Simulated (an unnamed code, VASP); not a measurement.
# Cross-check of CdCl2 between VASP and the unnamed code, part 2 of 3

Wanted: the spread between two codes on one cell, functional and k mesh. The cell is taken from a series of VASP runs on this material, whose earlier steps may have relaxed, scaled or displaced it; both programs get it as it stands.

VASP 6.6.1 and the unnamed code.

So far: Set-up; the unnamed code: zone-centre phonons, PBEsol.

## 3. VASP: zone-centre phonons, PBEsol

Level of this step: PBEsol; plane waves and PAW (Cd, Cl) (VASP).

The same cell, functional and mesh now go to VASP, with its own data sets and cutoff.

Lines of VASP's logs that name or quote its potential files are left out.

Contents of INCAR:

```
SYSTEM = CdCl2
PREC = Accurate
ENCUT = 400
EDIFF = 1E-08
NELM = 100
ISMEAR = 0
SIGMA = 0.02
LREAL = .FALSE.
ALGO = Normal
GGA = PS
NBANDS = 19
LORBIT = 11
LWAVE = .FALSE.
LCHARG = .FALSE.
KPAR = 4
IBRION = 8
LEPSILON = .TRUE.
```

Contents of POSCAR:

```
CdCl2
1.0
    1.9250000420      1.1113992930      5.8200000000
   -1.9250000420      1.1113992930      5.8200000000
    0.0000000000     -2.2227985850      5.8200000000
Cd Cl
1 2
Direct
    0.0000000000      0.0000000000      0.0000000000
    0.2525217022      0.2525217022      0.2525217022
    0.7474782978      0.7474782978      0.7474782978
```

Contents of KPOINTS:

```
Automatic mesh
0
Gamma
12 12 12
0 0 0
```

Potentials, in the order of the species: Cd and Cl (PBE family, release 64).

Run with:

```bash
> mpirun -np 4 vasp_std
```

The program printed:

```text
[banner, memory and clock lines left out]
running    4 mpi-ranks, on    1 nodes
 distrk:  each k-point on    1 cores,    4 groups
 distr:  one band on    1 cores,    1 groups

 POSCAR found type information on POSCAR CdCl
 POSCAR found :  2 types and       3 ions
|                                                                             |
|               ----> ADVICE to this user running VASP <----                  |
|                                                                             |
|     You enforced a specific xc type in the INCAR file but a different       |
|     [... a line on the potential file left out ...]
|     I HOPE YOU KNOW WHAT YOU ARE DOING!                                     |
|                                                                             |

 LDA part: xc-table for (Slater+PW92), standard interpolation
 POSCAR, INCAR and KPOINTS ok, starting setup
 FFT: planning ... GRIDC
 FFT: planning ... GRID_SOFT
 FFT: planning ... GRID
 WAVECAR not read
 entering main loop
       N       E                     dE             d eps       ncg     rms          rms(c)
DAV:   1     0.159800333939E+03    0.15980E+03   -0.11309E+04  7286   0.101E+03
DAV:   2     0.625216358992E+00   -0.15918E+03   -0.15432E+03  8723   0.268E+02
DAV:   3    -0.887494444144E+01   -0.95002E+01   -0.94701E+01  8408   0.678E+01
DAV:   4    -0.897369855154E+01   -0.98754E-01   -0.98720E-01  9263   0.724E+00
DAV:   5    -0.897499037826E+01   -0.12918E-02   -0.12918E-02  8865   0.789E-01    0.831E+00
DAV:   6    -0.845563287646E+01    0.51936E+00   -0.91369E-01  7987   0.139E+01    0.675E+00
DAV:   7    -0.841957405192E+01    0.36059E-01   -0.31773E-01  8325   0.432E+00    0.318E+00
DAV:   8    -0.841695574253E+01    0.26183E-02   -0.67516E-02  8120   0.313E+00    0.574E-01
DAV:   9    -0.841565111664E+01    0.13046E-02   -0.91281E-03  8207   0.136E+00    0.214E-01
DAV:  10    -0.841570813770E+01   -0.57021E-04   -0.79467E-04  8556   0.221E-01    0.413E-02
DAV:  11    -0.841570649888E+01    0.16388E-05   -0.10267E-04  8080   0.115E-01    0.220E-02
DAV:  12    -0.841571818495E+01   -0.11686E-04   -0.21357E-05  7576   0.397E-02    0.571E-03
DAV:  13    -0.841571845563E+01   -0.27068E-06   -0.23506E-06  9249   0.190E-02    0.448E-03
DAV:  14    -0.841571886385E+01   -0.40822E-06   -0.55169E-07  7396   0.560E-03    0.224E-03
DAV:  15    -0.841571884409E+01    0.19757E-07   -0.30767E-08  7328   0.187E-03    0.712E-04
DAV:  16    -0.841571883048E+01    0.13607E-07   -0.12522E-08  5964   0.695E-04    0.319E-04
DAV:  17    -0.841571883382E+01   -0.33360E-08   -0.18239E-09  5959   0.312E-04
   1 F= -.84157188E+01 E0= -.84157188E+01  d E =-.537742E-21
 Linear response reoptimize wavefunctions to high precision
DAV:   1    -0.841571883371E+01    0.10823E-09   -0.35371E-10  5007   0.173E-04
DAV:   2    -0.841571883372E+01   -0.11369E-10   -0.26502E-11  3858   0.414E-05
 Linear response G [H, r] |phi>, progress :
  Direction:   1
       N       E                     dE             d eps       ncg     rms
RMM:   1    -0.112220003163E+03   -0.11222E+03    0.69702E+00 14458   0.825E+01
RMM:   2    -0.106534159259E+03    0.56858E+01   -0.82478E+00 12293   0.192E+01
RMM:   3    -0.106609294342E+03   -0.75135E-01   -0.17176E-01 12132   0.268E+00
RMM:   4    -0.106611750489E+03   -0.24561E-02   -0.33203E-03 12864   0.359E-01
RMM:   5    -0.106611794009E+03   -0.43521E-04   -0.13647E-04 13139   0.602E-02
RMM:   6    -0.106611794734E+03   -0.72496E-06   -0.21688E-05 13280   0.106E-02
RMM:   7    -0.106611794586E+03    0.14822E-06   -0.15848E-05 13361   0.204E-03
RMM:   8    -0.106611794614E+03   -0.28077E-07   -0.13538E-05 12556   0.458E-04
RMM:   9    -0.106611794589E+03    0.25056E-07   -0.17058E-05  8724   0.172E-04
RMM:  10    -0.106611794584E+03    0.51367E-08   -0.26294E-05  6986   0.134E-04
RMM:  11    -0.106611794212E+03    0.37220E-06   -0.35454E-05  6620   0.130E-04
RMM:  12    -0.106611793790E+03    0.42134E-06   -0.16873E-05  6223   0.131E-04
RMM:  13    -0.106611793888E+03   -0.98008E-07    0.44338E-06  5957   0.131E-04
 Linear response G [H, r] |phi>, progress :
  Direction:   2
       N       E                     dE             d eps       ncg     rms
RMM:   1    -0.109370169883E+03   -0.10937E+03    0.36419E+01 14367   0.825E+01
RMM:   2    -0.104503767371E+03    0.48664E+01   -0.82742E+00 12355   0.191E+01
RMM:   3    -0.104565493507E+03   -0.61726E-01   -0.16484E-01 12093   0.260E+00
RMM:   4    -0.104567266946E+03   -0.17734E-02   -0.30203E-03 12895   0.353E-01
RMM:   5    -0.104567306047E+03   -0.39101E-04   -0.88040E-05 13175   0.574E-02
RMM:   6    -0.104567305628E+03    0.41893E-06    0.14967E-05 13239   0.995E-03
RMM:   7    -0.104567305261E+03    0.36713E-06    0.21158E-05 13362   0.190E-03
RMM:   8    -0.104567304618E+03    0.64335E-06    0.24233E-05 12503   0.434E-04
[...]
RMM:   8    -0.606022919467E+00   -0.63134E-04   -0.30091E-06 30198   0.877E-03    0.207E-03
RMM:   9    -0.606067526475E+00   -0.44607E-04    0.35241E-07 31216   0.343E-03    0.374E-04
RMM:  10    -0.606070415986E+00   -0.28895E-05    0.96097E-07 32697   0.149E-03    0.423E-04
RMM:  11    -0.606069386326E+00    0.10297E-05    0.56828E-07 30914   0.562E-04    0.915E-05
RMM:  12    -0.606068489255E+00    0.89707E-06    0.25872E-07 27547   0.189E-04    0.334E-05
[...]
RMM:  11    -0.462447807385E+00   -0.55577E-05    0.12425E-07 12765   0.122E-03    0.179E-04
RMM:  12    -0.462444367460E+00    0.34399E-05    0.91802E-09 12699   0.463E-04    0.844E-05
RMM:  13    -0.462444124210E+00    0.24325E-06   -0.16784E-07 10383   0.116E-04    0.374E-05
RMM:  14    -0.462443327374E+00    0.79684E-06   -0.47819E-08  5767   0.441E-05    0.878E-06
 change of polarisation eV/A/(eV/A) component  3 :    -0.060    -0.001     0.844
 dielectric tensor                  component  3 :    -0.146    -0.002     3.045
 Linear response DOF=           4
 Linear response progress:
  Degree of freedom:   1/  4
       N       E                     dE             d eps       ncg     rms          rms(c)
RMM:   1    -0.432337854371E+00   -0.43234E+00   -0.21345E-01 30575   0.296E+00
RMM:   2    -0.432416509133E+00   -0.78655E-04   -0.23134E-03 28104   0.329E-01    0.104E-01
RMM:   3    -0.431793839538E+00    0.62267E-03   -0.97076E-05 31510   0.646E-02    0.559E-02
RMM:   4    -0.431147389997E+00    0.64645E-03   -0.55083E-05 31293   0.487E-02    0.112E-02
RMM:   5    -0.431044184416E+00    0.10321E-03   -0.15968E-06 29644   0.907E-03    0.298E-03
RMM:   6    -0.431061599358E+00   -0.17415E-04   -0.29937E-07 32026   0.335E-03    0.639E-04
RMM:   7    -0.431066498952E+00   -0.48996E-05   -0.24945E-08 32363   0.102E-03    0.941E-05
RMM:   8    -0.431065635658E+00    0.86329E-06    0.95795E-09 31446   0.175E-04    0.470E-05
RMM:   9    -0.431065948435E+00   -0.31278E-06   -0.99737E-09 32079   0.997E-05    0.147E-05
RMM:  10    -0.431065912924E+00    0.35512E-07   -0.49022E-09 33198   0.264E-05    0.856E-06
RMM:  11    -0.431065919274E+00   -0.63503E-08    0.10877E-08 32783   0.165E-05    0.196E-06
 first order change of Fermi-energy  -0.26542E-02
 force on displaced ion       1 direction 1 :  -3.788   0.000   0.000
 Born effective charge ion    1 direction 1 :   2.641   0.000   0.000
 Linear response progress:
  Degree of freedom:   2/  4
       N       E                     dE             d eps       ncg     rms          rms(c)
RMM:   1    -0.444019834302E+00   -0.44402E+00   -0.21429E-01 12660   0.295E+00
RMM:   2    -0.443846561567E+00    0.17327E-03   -0.22922E-03 11407   0.333E-01    0.132E-01
RMM:   3    -0.442836873279E+00    0.10097E-02   -0.28270E-04 13147   0.885E-02    0.834E-02
RMM:   4    -0.442060185659E+00    0.77669E-03   -0.97092E-05 13309   0.527E-02    0.359E-02
RMM:   5    -0.441675461275E+00    0.38472E-03   -0.47636E-05 12520   0.394E-02    0.985E-03
RMM:   6    -0.441746275672E+00   -0.70814E-04   -0.42923E-06 12216   0.118E-02    0.152E-03
RMM:   7    -0.441753532930E+00   -0.72573E-05   -0.60187E-08 13168   0.173E-03    0.758E-04
RMM:   8    -0.441754380248E+00   -0.84732E-06   -0.82568E-08 12213   0.118E-03    0.142E-04
RMM:   9    -0.441754701608E+00   -0.32136E-06    0.67279E-09 13339   0.255E-04    0.879E-05
RMM:  10    -0.441754834286E+00   -0.13268E-06   -0.66689E-09 12582   0.146E-04    0.238E-05
RMM:  11    -0.441754781521E+00    0.52765E-07    0.20896E-10 13193   0.319E-05    0.768E-06
RMM:  12    -0.441754802439E+00   -0.20918E-07    0.34552E-10 13242   0.156E-05    0.170E-06
RMM:  13    -0.441754795398E+00    0.70410E-08    0.14940E-09 10738   0.580E-06    0.112E-06
 first order change of Fermi-energy  -0.33208E-04
 force on displaced ion       1 direction 3 :   0.000  -0.000  -6.546
 Born effective charge ion    1 direction 3 :   0.000   0.000   1.531
 Linear response progress:
  Degree of freedom:   3/  4
       N       E                     dE             d eps       ncg     rms          rms(c)
RMM:   1    -0.190078505998E+00   -0.19008E+00    0.18989E-02 78601   0.242E+00
RMM:   2    -0.190134873201E+00   -0.56367E-04   -0.19587E-03 51846   0.311E-01    0.111E-01
RMM:   3    -0.190499798361E+00   -0.36493E-03   -0.71069E-05 54059   0.534E-02    0.622E-02
RMM:   4    -0.190910365007E+00   -0.41057E-03   -0.50408E-05 52505   0.379E-02    0.962E-03
RMM:   5    -0.190843511460E+00    0.66854E-04   -0.31286E-06 58142   0.993E-03    0.225E-03
RMM:   6    -0.190848742393E+00   -0.52309E-05   -0.60173E-08 59402   0.135E-03    0.123E-03
RMM:   7    -0.190860893762E+00   -0.12151E-04   -0.87796E-08 54169   0.111E-03    0.334E-04
RMM:   8    -0.190859983606E+00    0.91016E-06    0.59891E-08 60073   0.288E-04    0.771E-05
RMM:   9    -0.190858741685E+00    0.12419E-05    0.12523E-07 58018   0.154E-04    0.361E-05
RMM:  10    -0.190859281373E+00   -0.53969E-06   -0.34933E-09 56138   0.470E-05    0.104E-05
RMM:  11    -0.190859400006E+00   -0.11863E-06    0.87857E-09 58040   0.234E-05    0.386E-06
RMM:  12    -0.190859367144E+00    0.32862E-07    0.22685E-08 55185   0.757E-06    0.136E-06
RMM:  13    -0.190859354162E+00    0.12982E-07   -0.44398E-09 49197   0.522E-06    0.532E-07
RMM:  14    -0.190859360673E+00   -0.65111E-08   -0.83849E-09 32366   0.359E-06    0.238E-07
 first order change of Fermi-energy   0.15765E+00
 force on displaced ion       2 direction 1 :  -2.058  -0.004   0.000
 Born effective charge ion    2 direction 1 :  -1.320   0.001   0.000
 Linear response progress:
  Degree of freedom:   4/  4
       N       E                     dE             d eps       ncg     rms          rms(c)
RMM:   1    -0.213091973214E+00   -0.21309E+00    0.84128E-03 16539   0.239E+00
RMM:   2    -0.212116883358E+00    0.97509E-03   -0.20698E-03 11228   0.319E-01    0.164E-01
RMM:   3    -0.212227296316E+00   -0.11041E-03   -0.12061E-04 12268   0.620E-02    0.878E-02
RMM:   4    -0.212381557534E+00   -0.15426E-03   -0.37171E-05 12663   0.299E-02    0.243E-02
RMM:   5    -0.212396338753E+00   -0.14781E-04   -0.57296E-06 12551   0.129E-02    0.585E-03
RMM:   6    -0.212379786516E+00    0.16552E-04   -0.57903E-07 12476   0.317E-03    0.224E-03
RMM:   7    -0.212380683476E+00   -0.89696E-06   -0.15678E-07 12295   0.157E-03    0.423E-04
RMM:   8    -0.212383144684E+00   -0.24612E-05   -0.31629E-08 12201   0.670E-04    0.171E-04
RMM:   9    -0.212382738666E+00    0.40602E-06   -0.28711E-08 12406   0.264E-04    0.532E-05
RMM:  10    -0.212382587442E+00    0.15122E-06   -0.70123E-09 13061   0.658E-05    0.136E-05
RMM:  11    -0.212382660559E+00   -0.73117E-07   -0.52337E-08 11861   0.261E-05    0.516E-06
RMM:  12    -0.212382661433E+00   -0.87360E-09    0.22839E-09 12720   0.147E-05    0.127E-06
 first order change of Fermi-energy  -0.45627E+00
 force on displaced ion       2 direction 3 :   0.000  -0.000  -4.827
 Born effective charge ion    2 direction 3 :   0.000  -0.000  -0.765
 Born effective charges drift removed
 Linear response finished
```

(Continued in part 3 of 3.)

[Lines on the potential files, build, host, timing and source positions are cut from VASP's logs without a mark.]

[Logs are printed without paths, hosts, clocks, repeated set-up lines and the standing remarks that a program may print on its own settings, such as how far it seeks lower states.]

[Hosts, paths, dates, database ids (printed as entryN), source tags and the programs' standing remarks are cut or masked in the printed files.]
